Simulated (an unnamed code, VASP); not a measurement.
# Li2H2Pt in two plane-wave programs

One calculation is typed for both programs; each brings its own data sets. How far apart do they land? Of the first pair: The structure shown is the start of the unnamed-code relaxation below; VASP solves that cell, so the two are compared at the walk's first step.

Program: the unnamed code. Level of theory: plane waves, with VASP 6.6.1 beside it; PBE. Results are calculated unless marked as measured.

## 1. The structure

The cell holds 5 atoms: 1 Pt, 2 Li and 2 H. Its edges and angles: a = 3.061 Å, b = 4.328 Å, c = 30.449 Å, α = 90.0°, β = 90.0°, γ = 45.0°. Vacuum lies along c. The height across the vacuum is the one that the program set for its solve, not the one typed.

## 2. The unnamed code: relaxation, PBE

The unnamed code runs on its default PAW (the set named soft_2) files.

The two programs are compared at the cell with which this relaxation starts, whose forces are those of its first step.

input.yaml

```yaml
crystal:
  lattice:
    - [3.06066886, 0.0, 0.0]
    - [3.06066886, 3.06066886, 0.0]
    - [0.0, 0.0, 19.34437535]
  atoms:
    - { symbol: Pt, position: [0.0, 0.0, 0.5] }
    - { symbol: Li, position: [0.0, 0.5, 0.42362588] }
    - { symbol: Li, position: [0.0, 0.5, 0.57637412] }
    - { symbol: H, position: [0.0, 0.0, 0.41406762] }
    - { symbol: H, position: [0.0, 0.0, 0.58593238] }
  periodic: [true, true, false]
kpoints:
  mp_grid: { grid: [12, 12, 1] }
scf:
  occupations: { method: fermi_dirac, width: 0.05 }
hamiltonian:
  xc: pbe
  pseudopotentials: { kind: paw }
output:
  forces: true
  stress: true
relax:
  f_tol: 0.02
  max_steps: 50
  cell: {}
```

Launch:

```sh
> dft run input.yaml --threads 4 --pin off --max-ram 8192MiB --backend cpu --events-out ev --progress --plain --runs-dir out
```

Numbers of over 12 decimals in the logs are rounded to 6 here.

The program printed:

```text
Warning: crystal.periodic: the lattice vector that does not repeat stood 0.000° off the slab's normal, 19.344 Å along it as the deck builds it. The run solves the slab on a vector along the normal, 30.449 Å long, with every atom where it was (on the deck's vector they left 16.02 Å outside them, and the widest stretch free of ions among them is 1.48 Å). A fractional position that the run reports is one of the run's ce [...]
crystal.periodic: the lattice vector that does not repeat stood 0.000° off the slab's normal, 19.344 Å along it as the deck builds it. The run solves the slab on a vector along the normal, 30.449 Å long, with every atom where it was (on the deck's vector they left 16.02 Å outside them, and the widest stretch free of ions among them is 1.48 Å). A fractional position that the run reports is one of the run's cell, which [...]
Engine: dft, x86_64-unknown-linux-gnu
Pseudopotentials: kind: paw
Pseudopotential: Pt, paw, valence charge 18, recommended cutoff 420 eV (normal), Pt.paw
Pseudopotential: Li, paw, valence charge 3, recommended cutoff 420 eV (normal), Li.paw
Pseudopotential: H, paw, valence charge 1, recommended cutoff 420 eV (normal), H.paw
Functional definition: PBE
  parameter kappa = 0.804
  parameter beta = 0.066725
  exchange = pbe_x(kappa = kappa, mu = beta*pi^2/3)
  correlation = pbe_c(beta = beta)
Crystal: 5 atoms, lattice volume = 285.239 Å³
Basis set: ecut = 420 eV, 5541 PW (Γ), exchange–correlation on 48×60×432 points (8 copies of the dense FFT grid, shifted against one another)
Bands: 18, of which v1, the nominal top of the filled ones, is band 13 counted from 1 (12 counted from 0)
Symmetry: 16 space group operations
Space group: P4/mmm (ITA 123), of the structure as read, at distance tolerance 6.6e-5 Å
k-points: 28 of 144
Non-local potential: Pt, projectors of the file, l = 0: 3, l = 1: 2, l = 2: 2, l = 3: 1
Non-local potential: Li, projectors of the file, l = 0: 3, l = 1: 2, l = 2: 1
Non-local potential: H, projectors of the file, l = 0: 2, l = 1: 1
PAW form: soft (Blöchl's): semilocal exchange-correlation on the pseudo side does not see the compensation charge
PAW one-centre angular grid: Pt, 590 points (default); XC on 64 Gauss nodes
PAW one-centre angular grid: Li, 110 points (default); XC on 64 Gauss nodes
PAW one-centre angular grid: H, 110 points (default); XC on 64 Gauss nodes
Initial density: superposition of atomic densities (neutral atoms: chi_scale 0, normalization atom), corrected by the library's trained network
Initial wavefunctions: pseudopotential atomic-orbital guess
Functional: x = pbe(κ = 0.804, μ = 0.219515), c = pbe(β = 0.066725)
SCF iter   1: F=—  HF=-12966.332715 eV  |F-HF|=—  |Δ(HF+E_count)|=         —  Δρ=2.74e-3  dr2=1.80e-2  ethr=1.77e-3  ⟨swp⟩=11.4  Hψ=3890  notcnv=0
[...]
SCF iter   3: F=—  HF=-12966.355620 eV  |F-HF|=—  |Δ(HF+E_count)|=   2.25e-3  Δρ=3.71e-4  dr2=6.25e-4  ethr=6.07e-5  ⟨swp⟩=3.2  Hψ=1161  notcnv=0
SCF iter   4: F=—  HF=-12966.355560 eV  |F-HF|=—  |Δ(HF+E_count)|=   6.04e-5  Δρ=6.72e-5  dr2=1.06e-5  ethr=2.41e-6  ⟨swp⟩=2.7  Hψ=914  notcnv=0  defer=1
SCF iter   5: F=—  HF=-12966.355646 eV  |F-HF|=—  |Δ(HF+E_count)|=   8.59e-5  Δρ=9.13e-6  dr2=2.65e-7  ethr=1.92e-9  ⟨swp⟩=5.4  Hψ=2794  notcnv=0
SCF iter   6: F=-12966.355646 eV  HF=-12966.355646 eV  |F-HF|=3.01e-8  |Δ(HF+E_count)|=   4.19e-7  Δρ=1.82e-6  dr2=5.55e-9  ethr=1.02e-9  ⟨swp⟩=3.3  Hψ=1912  notcnv=0
SCF 4 converged in 6 iterations: F = -12966.355646 eV  dr2 = 5.55e-9
relax step   4: F+E_penalty+E_count = -12966.35564638 eV  Δ(F+E_penalty+E_count) = +1.413e-3 eV  max|allowed force component| = 1.070e-1 eV/Å  Δτ_max = 0.0497 Å  P = -0.320 N/m  Ω = 304.038 Å³  energy of the carried Pulay correction = -1.993e-3 eV  fix = [c, alpha, beta]  (6 SCF iters, dr2 threshold 5.00e-7 eV, rejected (line search))
[...]
relax step   5: F+E_penalty+E_count = -12966.36114631 eV  Δ(F+E_penalty+E_count) = -4.087e-3 eV  max|allowed force component| = 3.809e-3 eV/Å  Δτ_max = 0.0157 Å  P = +0.118 N/m  Ω = 298.159 Å³  energy of the carried Pulay correction = -1.383e-3 eV  fix = [c, alpha, beta]  reactions: c +0.000 N/m  (8 SCF iters, accepted)
[...]
relax step   6: F+E_penalty+E_count = -12966.36116286 eV  Δ(F+E_penalty+E_count) = -1.655e-5 eV  max|allowed force component| = 9.980e-4 eV/Å  Δτ_max = 0.0015 Å  P = +0.008 N/m  Ω = 299.129 Å³  energy of the carried Pulay correction = -1.485e-3 eV  fix = [c, alpha, beta]  reactions: c +0.000 N/m  (5 SCF iters, dr2 threshold 1.95e-8 eV, accepted)
[...]
relax step   7: F+E_penalty+E_count = -12966.36281641 eV  Δ(F+E_penalty+E_count) = -1.654e-3 eV  max|allowed force component| = 9.552e-4 eV/Å  Δτ_max = 0.0000 Å  P = +0.020 N/m  Ω = 299.129 Å³  fix = [c, alpha, beta]  reactions: c +0.000 N/m  stress off target by 2.04e-2 N/m on what of the cell is left free  SCF on the basis re-selected at this cell (its energy is not comparable with the rows above)  (7 SCF iters)
basis re-selected at this cell: Δ(F+E_penalty+E_count) = -1.654e-3 eV, ΔP = +0.012 N/m vs the last step (what re-selecting the basis moved, of the pressure what is left beyond the Pulay correction that the steps carried, after the strain that the cell walked since its last selection, with what the two solves' SCF thresholds leave and, on support functions, any second-order correction that the steps lacked; it is no m [...]
SCF converged after 7 iterations
Free energy (F): -12966.362816 eV
Harris-Foulkes:  -12966.362816 eV  (|F-HF|=3.80e-9)
Internal energy: -12966.355760 eV  (E = F + TS)
E sigma→0 (E₀):  -12966.359288 eV
Entropy (-TS):   -0.007057 eV (-1.411 meV/atom)
Fermi energy:    -1.938569 eV
--- Per-component energies (eV) ---
  E_band       = -800.308703
  E_kinetic    = 710.735234
  E_local      = -43377.726603  (includes V_loc(G=0)·N_el)
  E_nonlocal   = 135.251017
  E_hartree    = 21201.195997
  E_xc         = -302.531763
  E_vxc        = -355.352744  (∫ρ·V_xc dr)
  E_paw        = -9497.098521  (= ΣΔE_a)
  E_vpaw       = -315.605757  (= ΣTr[D̂ρ^β])
  E_aug_tail   = -0.002022  (compensation charges beyond the density's cutoff)
  E_ewald      = 18163.820900
  E_smearing   = -0.007057  (= −TS)
  E_closure    = -0.000000  (closes the sum)
  Σ components = -12966.362816   (vs F -12966.362816, Δ=0.00e0)
--- Forces (eV/Å), atoms counted from 1 ---
  atom   1  Pt    -0.00000000    -0.00000000     0.00000000
  atom   2  Li     0.00000000     0.00000000    -0.00095519
  atom   3  Li     0.00000000     0.00000000     0.00095519
  atom   4  H      0.00000000     0.00000000     0.00063174
  atom   5  H      0.00000000     0.00000000    -0.00063174
  max |Σ_I F_I| component: 1.08e-19 eV/Å
--- 2D stress c σ (N/m, compression-positive) ---
        0.020404       0.000000       0.000000
        0.000000       0.020404       0.000000
        0.000000       0.000000       0.000000
  P = ½ c Tr σ = 0.0204 N/m
--- Relaxed structure (6 steps of the walk, 5 accepted, 1 SCFs on fresh bases) ---
  F+E_penalty+E_count = -12966.36281641 eV   max|allowed force component| = 9.552e-4 eV/Å   (the final SCF, on the basis selected at the relaxed cell)
  cell:  # Å, volume = 299.1291 Å³
    - [3.134304, 0, 0.0]
    - [3.134304, 3.134304, 0.0]
    - [0.0, 0.0, 30.449233]
  atoms:
    - { symbol: Pt, position: [0, 0, 0.317650] }
    - { symbol: Li, position: [0.0, 0.5, 0.272958] }
    - { symbol: Li, position: [0.0, 0.5, 0.362341] }
    - { symbol: H, position: [0, 0, 0.262670] }
    - { symbol: H, position: [0, 0, 0.372629] }
```

Wall time 14 s (4 threads of Intel Xeon Platinum 8488C (Sapphire Rapids), shared host); peak memory 0.72 GiB.

## 3. VASP: single point, PBE, start cell, pair 1

The same cell, functional, mesh and smearing now go to VASP, with its own data sets.

Lines of VASP's logs that name or quote its potential files are left out.

INCAR

```
SYSTEM = Li2H2Pt
PREC = Accurate
ENCUT = 650
EDIFF = 1E-06
NELM = 120
ISMEAR = -1
SIGMA = 0.05
LREAL = .FALSE.
ALGO = Normal
GGA = PE
NBANDS = 15
LASPH = .TRUE.
LORBIT = 11
LWAVE = .FALSE.
LCHARG = .FALSE.
ISIF = 2
LDIPOL = .TRUE.
IDIPOL = 3
DIPOL = 0.5 0.5 0.318
LVHAR = .TRUE.
GGA_COMPAT = .FALSE.
NELMDL = -8
KPAR = 2
```

POSCAR

```
Li2H2Pt
1.0
    3.0606690000      0.0000000000      0.0000000000
    3.0606690000      3.0606690000      0.0000000000
    0.0000000000      0.0000000000     30.4492330000
Pt Li H
1 2 2
Direct
    0.0000000000      0.0000000000      0.3176496433
    0.0000000000      0.4999998366      0.2691292093
    0.0000000000      0.4999998366      0.3661700444
    0.0000000000      0.0000000000      0.2630568396
    0.0000000000      0.0000000000      0.3722424141
```

KPOINTS

```
Automatic mesh
0
Gamma
12 12 1
0 0 0
```

PAW data sets: Pt, Li_sv and H (PBE family, release 64).

Launch:

```sh
> mpirun -np 2 vasp_std
```

The program printed:

```text
[banner, memory and clock lines left out]
running    2 mpi-ranks, on    1 nodes
 distrk:  each k-point on    1 cores,    2 groups
 distr:  one band on    1 cores,    1 groups

 POSCAR found type information on POSCAR PtLiH
 POSCAR found :  3 types and       5 ions
 LDA part: xc-table for (Slater+PW92), standard interpolation
 POSCAR, INCAR and KPOINTS ok, starting setup
 FFT: planning ... GRIDC
 FFT: planning ... GRID_SOFT
 FFT: planning ... GRID
 WAVECAR not read
 entering main loop
       N       E                     dE             d eps       ncg     rms          rms(c)
DAV:   1     0.124163938500E+03    0.12416E+03   -0.74664E+03   840   0.105E+03
DAV:   2    -0.415803557930E+01   -0.12832E+03   -0.11520E+03  1258   0.208E+02
DAV:   3    -0.180509694518E+02   -0.13893E+02   -0.13669E+02  1304   0.676E+01
DAV:   4    -0.207475072426E+02   -0.26965E+01   -0.26884E+01  1446   0.246E+01
DAV:   5    -0.208856188661E+02   -0.13811E+00   -0.13810E+00  1255   0.668E+00
DAV:   6    -0.208886816108E+02   -0.30627E-02   -0.30626E-02  1326   0.102E+00
DAV:   7    -0.208887808293E+02   -0.99219E-04   -0.99218E-04  1290   0.175E-01
DAV:   8    -0.208887842306E+02   -0.34013E-05   -0.34011E-05  1420   0.285E-02    0.103E+01
DAV:   9    -0.197439820503E+02    0.11448E+01   -0.34289E+00  1078   0.118E+01    0.343E+00
DAV:  10    -0.192295870686E+02    0.51439E+00   -0.50983E-01  1107   0.497E+00    0.203E+00
DAV:  11    -0.189699688418E+02    0.25962E+00   -0.20259E-01  1122   0.261E+00    0.633E-01
DAV:  12    -0.189074891192E+02    0.62480E-01   -0.60342E-02  1183   0.149E+00    0.393E-01
DAV:  13    -0.188934754014E+02    0.14014E-01   -0.11801E-02  1057   0.619E-01    0.210E-01
DAV:  14    -0.188851132725E+02    0.83621E-02   -0.14443E-02  1134   0.570E-01    0.346E-01
[...]
DAV:  21    -0.188911961633E+02   -0.89157E-04   -0.35387E-05   973   0.247E-02    0.489E-03
DAV:  22    -0.188912346857E+02   -0.38522E-04   -0.11307E-05   931   0.113E-02    0.233E-03
DAV:  23    -0.188912580964E+02   -0.23411E-04   -0.45461E-06   721   0.472E-03    0.238E-03
DAV:  24    -0.188912746374E+02   -0.16541E-04   -0.10252E-06   791   0.270E-03    0.128E-03
DAV:  25    -0.188912808673E+02   -0.62298E-05   -0.90434E-07   798   0.359E-03    0.101E-03
DAV:  26    -0.188912826078E+02   -0.17406E-05   -0.83625E-08   819   0.132E-03    0.618E-04
DAV:  27    -0.188912843070E+02   -0.16991E-05   -0.12869E-07   798   0.138E-03    0.343E-04
DAV:  28    -0.188912847180E+02   -0.41096E-06   -0.24881E-08   777   0.570E-04
   1 F= -.18891285E+02 E0= -.18885804E+02  d E =-.109610E-01
```

(Part 1 of 2 ends here.)

[Lines on the potential files, build, host, timing and source positions are cut from VASP's logs without a mark.]

[Logs are printed without paths, hosts, clocks, repeated set-up lines and the standing remarks that a program may print on its own settings, such as how far it seeks lower states.]

[Hosts, paths, dates, database ids (printed as entryN), source tags and the programs' standing remarks are cut or masked in the printed files.]

[VASP runs that did not converge can be left out without a line of their own.]
